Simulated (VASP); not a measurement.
# ScB2 (P6/mmm) in VASP: further runs

ScB2 is run at these levels: PBEsol; tasks: electric field gradients.

Everything below comes from runs of VASP 6.6.1. Logs are shortened: lines on timing, memory, paths and dates and some standing lists are left out, and cuts for length are marked.

## Step 1: The cell of the first run

It takes space group P6/mmm (No. 191, hexagonal). Conventional cell: a = 3.150 Å, b = 3.150 Å, c = 3.485 Å, α = 90.00°, β = 90.00°, γ = 120.00°. Within 3.3 Å of Sc (site symmetry 6/mmm) lie 12 B at 2.52 Å and 6 Sc at 3.15 Å. Within 2.4 Å of B (site symmetry -6m2) lie 3 B at 1.82 Å.

## Step 2: Electric field gradients, PBEsol (zz strain of -1 %)

INCAR

```
ALGO     = Normal         # electronic algorithm
EDIFF    = 1E-8           # SCF threshold, eV
ENCUT    = 420            # plane-wave cutoff, eV
GGA      = PS             # functional
GGA_COMPAT= False        
ISIF     = 2              # what is computed and relaxed
ISMEAR   = -1             # smearing method
LASPH    = True           # aspherical terms in the spheres
LCHARG   = False          # write CHGCAR
LEFG     = True         
LREAL    = False          # projectors in reciprocal space
LWAVE    = False          # write WAVECAR
NBANDS   = 16             # bands
NELM     = 120            # most SCF steps
PREC     = Accurate       # precision mode
SIGMA    = 0.03           # smearing width, eV
```

KPOINTS

```
k-points
0
Gamma
  12 12 9
```

POSCAR

```
ScB2
1.0
    3.1499999905      0.0000000000      0.0000000000
   -1.5749999953      2.7279800137      0.0000000000
    0.0000000000      0.0000000000      3.4848000000
Sc B
1 2
Direct
    0.0000000000      0.0000000000      0.0000000000
    0.3333333333      0.6666666667      0.5000000000
    0.6666666667      0.3333333333      0.5000000000
```

Potentials or basis: VASP PAW PBE potentials, release 64 (Sc_sv, B).

The run is started by

```console
$ cat potpaw_PBE.64/Sc_sv/POTCAR potpaw_PBE.64/B/POTCAR > POTCAR
$ mpirun -np 1 vasp_std > vasp.out
```

OUTCAR:

```text
EDIFF = 1E-8
   ENCUT = 420
   GGA = PS
   ISIF = 2
   ISMEAR = -1
   LASPH = True
   LREAL = False
   NELM = 120
   PREC = Accurate

 ion  position               nearest neighbor table
   1  0.000  0.000  0.000-   2 2.52   3 2.52   2 2.52   3 2.52   3 2.52   3 2.52   2 2.52   2 2.52
                             3 2.52   3 2.52   2 2.52   2 2.52
   2  0.333  0.667  0.500-   3 1.82   3 1.82   3 1.82   1 2.52   1 2.52   1 2.52   1 2.52   1 2.52
                             1 2.52
   3  0.667  0.333  0.500-   2 1.82   2 1.82   2 1.82   1 2.52   1 2.52   1 2.52   1 2.52   1 2.52
                             1 2.52

  LATTYP: Found a hexagonal cell.
 ALAT       =     3.1499999905
 C/A-ratio  =     1.1062857176

  Lattice vectors:

 A1 = (   3.1499999905,   0.0000000000,   0.0000000000)
 A2 = (  -1.5749999953,   2.7279800137,   0.0000000000)
 A3 = (   0.0000000000,   0.0000000000,   3.4848000000)

Analysis of symmetry for initial positions (statically):
=====================================================================
 Subroutine PRICEL returns:
 Original cell was already a primitive cell.

 Routine SETGRP: Setting up the symmetry group for a
 hexagonal supercell.

 Subroutine GETGRP returns: Found 24 space group operations
 (whereof 24 operations were pure point group operations)
 out of a pool of 24 trial point group operations.

The static configuration has the point symmetry D_6h.

Analysis of symmetry for dynamics (positions and initial velocities):
=====================================================================
 Subroutine PRICEL returns:
 Original cell was already a primitive cell.

 Routine SETGRP: Setting up the symmetry group for a
 hexagonal supercell.

 Subroutine GETGRP returns: Found 24 space group operations
 (whereof 24 operations were pure point group operations)
 out of a pool of 24 trial point group operations.

The dynamic configuration has the point symmetry D_6h.

 Subroutine INISYM returns: Found 24 space group operations
 (whereof 24 operations are pure point group operations),
 and found     1 'primitive' translations

----------------------------------------------------------------------------------------

                                     Primitive cell

  volume of cell :      29.9454

  direct lattice vectors                    reciprocal lattice vectors
     3.149999991  0.000000000  0.000000000     0.317460318  0.183285800  0.000000000
    -1.574999995  2.727980014  0.000000000     0.000000000  0.366571601  0.000000000
     0.000000000  0.000000000  3.484800000     0.000000000  0.000000000  0.286960514

  length of vectors
     3.149999991  3.149999991  3.484800000     0.366571601  0.366571601  0.286960514

  position of ions in fractional coordinates (direct lattice)
     0.000000000  0.000000000  0.000000000
     0.333333333  0.666666667  0.500000000
     0.666666667  0.333333333  0.500000000

  ion indices of the primitive-cell ions
   primitive index   ion index
                 1           1
                 2           2
                 3           3

----------------------------------------------------------------------------------------

 KPOINTS: k-points

Automatic generation of k-mesh.
 Grid dimensions read from file:
 generate k-points for:   12   12    9

 Generating k-lattice:

  Cartesian coordinates                     Fractional coordinates (reciprocal lattice)
     0.026455027  0.015273817  0.000000000     0.083333333 -0.000000000  0.000000000
     0.000000000  0.030547633  0.000000000     0.000000000  0.083333333  0.000000000
     0.000000000  0.000000000  0.031884502     0.000000000  0.000000000  0.111111111

  Length of vectors
     0.030547633  0.030547633  0.031884502

  Shift w.r.t. Gamma in fractional coordinates (k-lattice)
     0.000000000  0.000000000  0.000000000

 Subroutine IBZKPT returns following result:
 ===========================================

 Found     95 irreducible k-points:

 Following reciprocal coordinates:
            Coordinates               Weight
  0.000000  0.000000  0.000000      1.000000
  0.083333  0.000000  0.000000      6.000000
  0.166667  0.000000  0.000000      6.000000
  0.250000  0.000000  0.000000      6.000000
  0.333333  0.000000  0.000000      6.000000
  0.416667  0.000000  0.000000      6.000000
[... 16 lines left out ...]
  0.250000  0.000000  0.111111     12.000000
  0.333333  0.000000  0.111111     12.000000
 [... further k-points ...]
   k-points           NKPTS =     95   k-points in BZ     NKDIM =     95   number of bands    NBANDS=     16
   number of dos      NEDOS =    301   number of ions     NIONS =      3
   total plane-waves  NPLWV =  13824
   dimension x,y,z NGX =    24 NGY =   24 NGZ =   24
   dimension x,y,z NGXF=    48 NGYF=   48 NGZF=   48
   ions per type =               1   2
   NGX,Y,Z   is equivalent  to a cutoff of  12.67, 12.67, 11.45 a.u.
   NGXF,Y,Z  is equivalent  to a cutoff of  25.33, 25.33, 22.90 a.u.
 SYSTEM =  unknown system
   PREC   = accura    normal or accurate (medium, high low for compatibility)
   ISTART =      0    job   : 0-new  1-cont  2-samecut
   ICHARG =      2    charge: 1-file 2-atom 10-const
   ISPIN  =      1    spin polarized calculation?
   LNONCOLLINEAR =      F non collinear calculations
   LSORBIT =      F    spin-orbit coupling
   LASPH  =      T    aspherical Exc in radial PAW
   ENCUT  =  420.0 eV  30.87 Ry    5.56 a.u.   5.26  5.26  5.82*2*pi/ulx,y,z
   NELM   =    120;   NELMIN=  2; NELMDL= -5     # of ELM steps
   EDIFF  = 0.1E-07   stopping-criterion for ELM
   LREAL  =      F    real-space projection
   EDIFFG = 0.1E-06   stopping-criterion for IOM
   NSW    =      0    number of steps for IOM
   IBRION =     -1    ionic relax: 0-MD 1-quasi-New 2-CG
   NFREE  =      0    steps in history (QN), initial steepest desc. (CG)
   ISIF   =      2    stress and relaxation
   ISYM   =      2    0-nonsym 1-usesym 2-fastsym
   POTIM  = 0.5000    time-step for ionic-motion
   TEBEG  =    0.0;   TEEND  =   0.0 temperature during run
   PSTRESS=    0.0 pullay stress
   NELECT =      17.0000    total number of electrons
   NUPDOWN=      -1.0000    fix difference up-down
   EMIN   =  10.00;   EMAX   =-10.00  energy-range for DOS
   EFERMI =   0.00;   METHOD = LEGACY
   ISMEAR =    -1;   SIGMA  =   0.03  broadening in eV -4-tet -1-fermi 0-gaus
   EFERMI_NEDOS =   21; number of points for ismear=-14 and -15
   IALGO  =     38    algorithm
   IMIX   =      4    mixing-type and parameters
     AMIX     =   0.40;   BMIX     =  1.00
     AMIX_MAG =   1.60;   BMIX_MAG =  1.00
  volume/ion in A,a.u.               =       9.98        67.36
  Fermi-wavevector in a.u.,A,eV,Ry     =   1.355547  2.561613 25.000813  1.837508
  Thomas-Fermi vector in A             =   2.482625
   LORBIT       =      0    0 simple, 1 ext, 2 COOP (PROOUT), +10 PAW based schemes
   GGA     = PS    functional components
   LHFCALC =     F    Hartree Fock is set to
   AEXX    =    0.0000 exact exchange contribution
   IVDW    =     0    specifies the selected vdW correction
   LEPSILON=     F    determine dielectric tensor
   LRPA    =     F    only Hartree local field effects (RPA)
 non-spin polarized calculation
  energy-cutoff  :      420.00
  volume of cell :       29.95
 maximum number of plane-waves:       601
 NGX is ok and might be reduce to    24
   NGX = 11   NGY = 11   NGZ = 11

 number of electron      17.0000003 magnetization

 Free energy of the ion-electron system (eV)
  ---------------------------------------------------
  ext. energy  EPLUGINS =         0.00000000
  ---------------------------------------------------
  free energy    TOTEN  =       -23.34300613 eV

  energy without entropy =      -23.34101006  energy(sigma->0) =      -23.34200810

 E-fermi :   5.9513     XC(G=0): -12.0500

 val. band max:        5.9512618218   @ k =   0.1667   0.1667   0.4444
 cond. band min:       6.0463476241   @ k =   0.2500   0.0833   0.3333
 fundamental gap:      0.0950858024
 Fermi energy:         5.9513469829

 k-point     1 :       0.0000    0.0000    0.0000
  band No.  band energies     occupation
      1     -42.0180      2.00000
      2     -20.8469      2.00000
      3     -20.5329      2.00000
      4     -20.5329      2.00000
      5      -5.6541      2.00000
      6       4.5040      2.00000
[... 8 lines left out ...]
     15      12.4541      0.00000
     16      12.8445      0.00000

 k-point     2 :       0.0833    0.0000    0.0000
  band No.  band energies     occupation
      1     -42.0134      2.00000
      2     -20.8407      2.00000
      3     -20.5691      2.00000
      4     -20.5408      2.00000
      5      -5.5262      2.00000
      6       4.4533      2.00000
[... 8 lines left out ...]
     15      13.1863      0.00000
     16      13.3201      0.00000

 k-point     3 :       0.1667    0.0000    0.0000
  band No.  band energies     occupation
      1     -42.0006      2.00000
      2     -20.8234      2.00000
      3     -20.6668      2.00000
      4     -20.5623      2.00000
      5      -5.1509      2.00000
      6       3.5300      2.00000
[... 8 lines left out ...]
     15      14.1654      0.00000
     16      14.5604      0.00000
[... 362 lines left out ...]
 k-point    23 :       0.2500    0.0000    0.1111
  band No.  band energies     occupation
      1     -41.9816      2.00000
      2     -20.8235      2.00000
      3     -20.7933      2.00000
      4     -20.5895      2.00000
      5      -4.4419      2.00000
      6       2.2391      2.00000
[... 8 lines left out ...]
     15      13.9881      0.00000
     16      16.0319      0.00000

 k-point    24 :       0.3333    0.0000    0.1111
  band No.  band energies     occupation
      1     -41.9639      2.00000
      2     -20.9219      2.00000
      3     -20.7972      2.00000
      4     -20.6183      2.00000
      5      -3.6695      2.00000
      6       0.8818      2.00000
[... 8 lines left out ...]
     15      13.7927      0.00000
     16      16.0946      0.00000

 [... further k-points ...]

------------------------ aborting loop because EDIFF is reached ----------------------------------------

  FORCE on cell =-STRESS in cart. coord.  units (eV):
  Direction    XX          YY          ZZ          XY          YZ          ZX
  --------------------------------------------------------------------------------------
  -------------------------------------------------------------------------------------
  Total       -0.7037285     -0.7037285     -0.0939628      0.0000000     -0.0000000      0.0000000
  in kB      -37.6518329    -37.6518329     -5.0273248      0.0000000     -0.0000000      0.0000000
  external PRESSURE =     -26.7769969 kB  Pullay stress =       0.0000000 kB

 VOLUME and BASIS-vectors are now :
 -----------------------------------------------------------------------------
  energy-cutoff  :      420.00
  volume of cell :       29.95
      direct lattice vectors                 reciprocal lattice vectors
     3.149999991  0.000000000  0.000000000     0.317460318  0.183285800  0.000000000
    -1.574999995  2.727980014  0.000000000     0.000000000  0.366571601  0.000000000
     0.000000000  0.000000000  3.484800000     0.000000000  0.000000000  0.286960514

 POSITION                                       TOTAL-FORCE (eV/Angst)
 -----------------------------------------------------------------------------------
      0.00000      0.00000      0.00000         0.000000      0.000000      0.000000
     -0.00000      1.81865      1.74240        -0.000000     -0.000000      0.000000
      1.57500      0.90933      1.74240         0.000000      0.000000     -0.000000
 -----------------------------------------------------------------------------------
    total drift:                               -0.000000      0.000000      0.000000

  FREE ENERGIE OF THE ION-ELECTRON SYSTEM (eV)
  ---------------------------------------------------
  free  energy   TOTEN  =       -23.3430061330 eV

  energy  without entropy=      -23.3410100578  energy(sigma->0) =      -23.34200810

 Electric field gradients (V/A^2)
---------------------------------------------------------------------
 ion       V_xx      V_yy      V_zz      V_xy      V_xz      V_yz
---------------------------------------------------------------------
   1      -6.162    -6.163    12.326    -0.001     0.000    -0.000
   2      -3.298    -3.298     6.595    -0.000     0.000    -0.000
   3      -3.298    -3.298     6.595    -0.000     0.000    -0.000
---------------------------------------------------------------------

 Electric field gradients after diagonalization (V/A^2)
 (convention: |V_zz| > |V_xx| > |V_yy|)
----------------------------------------------------------------------
 ion       V_xx      V_yy      V_zz     asymmetry (V_yy - V_xx)/ V_zz
----------------------------------------------------------------------
   1      -6.164    -6.162    12.326       0.000
   2      -3.298    -3.298     6.595       0.000
   3      -3.298    -3.298     6.595       0.000
----------------------------------------------------------------------

           NMR quadrupolar parameters

 Cq : quadrupolar parameter    Cq=e*Q*V_zz/h
 eta: asymmetry parameters     (V_yy - V_xx)/ V_zz
 Q  : nuclear electric quadrupole moment in mb (millibarn)
----------------------------------------------------------------------
 ion       Cq(MHz)       eta       Q (mb)
----------------------------------------------------------------------
   1       0.030       0.000       1.000
   2       0.016       0.000       1.000
   3       0.016       0.000       1.000
----------------------------------------------------------------------
```

Run time: 44 s. Hardware: 1 thread of Intel Xeon 8481C, shared host; peak memory 0.16 GiB.

Results:

```yaml
Free_energy: -23.3430 eV
Pressure: -2.7 GPa
Band_gap_on_the_k_mesh: zero (an odd number of electrons rules out a gap without spin polarisation)
Largest_electric_field_gradient_by_atom: Sc +12.3; B +6.6 V/Å²
```

Levels at points of the mesh, in eV from the Fermi level:
| k point | band 7 | band 8 | band 9 | band 10 | band 11 | band 12 |
| --- | --- | --- | --- | --- | --- | --- |
| (0.00, 0.00, 0.00) | -0.95 | -0.95 | -0.42 | 4.14 | 4.14 | 4.98 |
| (0.50, 0.00, 0.00) | -1.91 | -1.85 | -0.47 | 3.46 | 3.73 | 5.08 |

Electric field gradients, principal values (V/Å²):
```
atom   least  middle  greatest (by size)
1 Sc  -6.162  -6.164              12.326
 2 B  -3.298  -3.298               6.595
 3 B  -3.298  -3.298               6.595
```

Caveat: the cell differs from its parent crystal (zz strain of -1 %); without QUAD_EFG the Cq values of the log hold for a quadrupole moment of 1 mb, not for the nuclei; the PAW data sets were made with another functional, which shifts forces and pressure a little; an odd number of electrons without spin polarisation forces a metal; a magnetic or distorted state may lie lower.

(Part 1 of 2 ends here.)

The gap in the log of VASP goes by the Fermi energy; the results here count the filled bands.